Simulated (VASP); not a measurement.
A run of VASP 6.6.1:

File INCAR:

```
PREC = Accurate
ENCUT = 520
EDIFF = 1E-6
ISMEAR = 0
SIGMA = 0.1
LREAL = F
LASPH = T
NELM = 100
ALGO = Fast
ISIF = 2
LWAVE = F
LCHARG = F
GGA = PE
NBANDS = 24
```

Contents of KPOINTS:

```
Automatic mesh
0
Gamma
  8 8 8
```

POSCAR

```
Sr3Mg
1.0
    5.5345599966      0.0000000000      0.0000000000
    0.0000000000      5.5345599966      0.0000000000
    0.0000000000      0.0000000000      5.5345599966
Sr Mg
3 1
Direct
    0.5000000000      0.5000000000      0.0000000000
    0.5000000000      0.0000000000      0.5000000000
    0.0000000000      0.5000000000      0.5000000000
    0.0000000000      0.0000000000      0.0000000000
```

Potentials or basis: VASP PAW PBE potentials, release 64 (Sr_sv, Mg).

Command:

```sh
$ cat potpaw_PBE.64/Sr_sv/POTCAR potpaw_PBE.64/Mg/POTCAR > POTCAR
$ mpirun -np 1 vasp_std > vasp.out
```

Hardware: 1 thread of Intel(R) Xeon(R) Platinum 8259CL CPU @ 2.50GHz (Skylake/Cascade Lake) (shared host).

Estimate the wall time of this run.

It took 2.7 min on 1 thread of Intel(R) Xeon(R) Platinum 8259CL CPU @ 2.50GHz (Skylake/Cascade Lake), on a shared host, peak memory 0.34 GiB. Counts: scf iterations 19, k points 35.
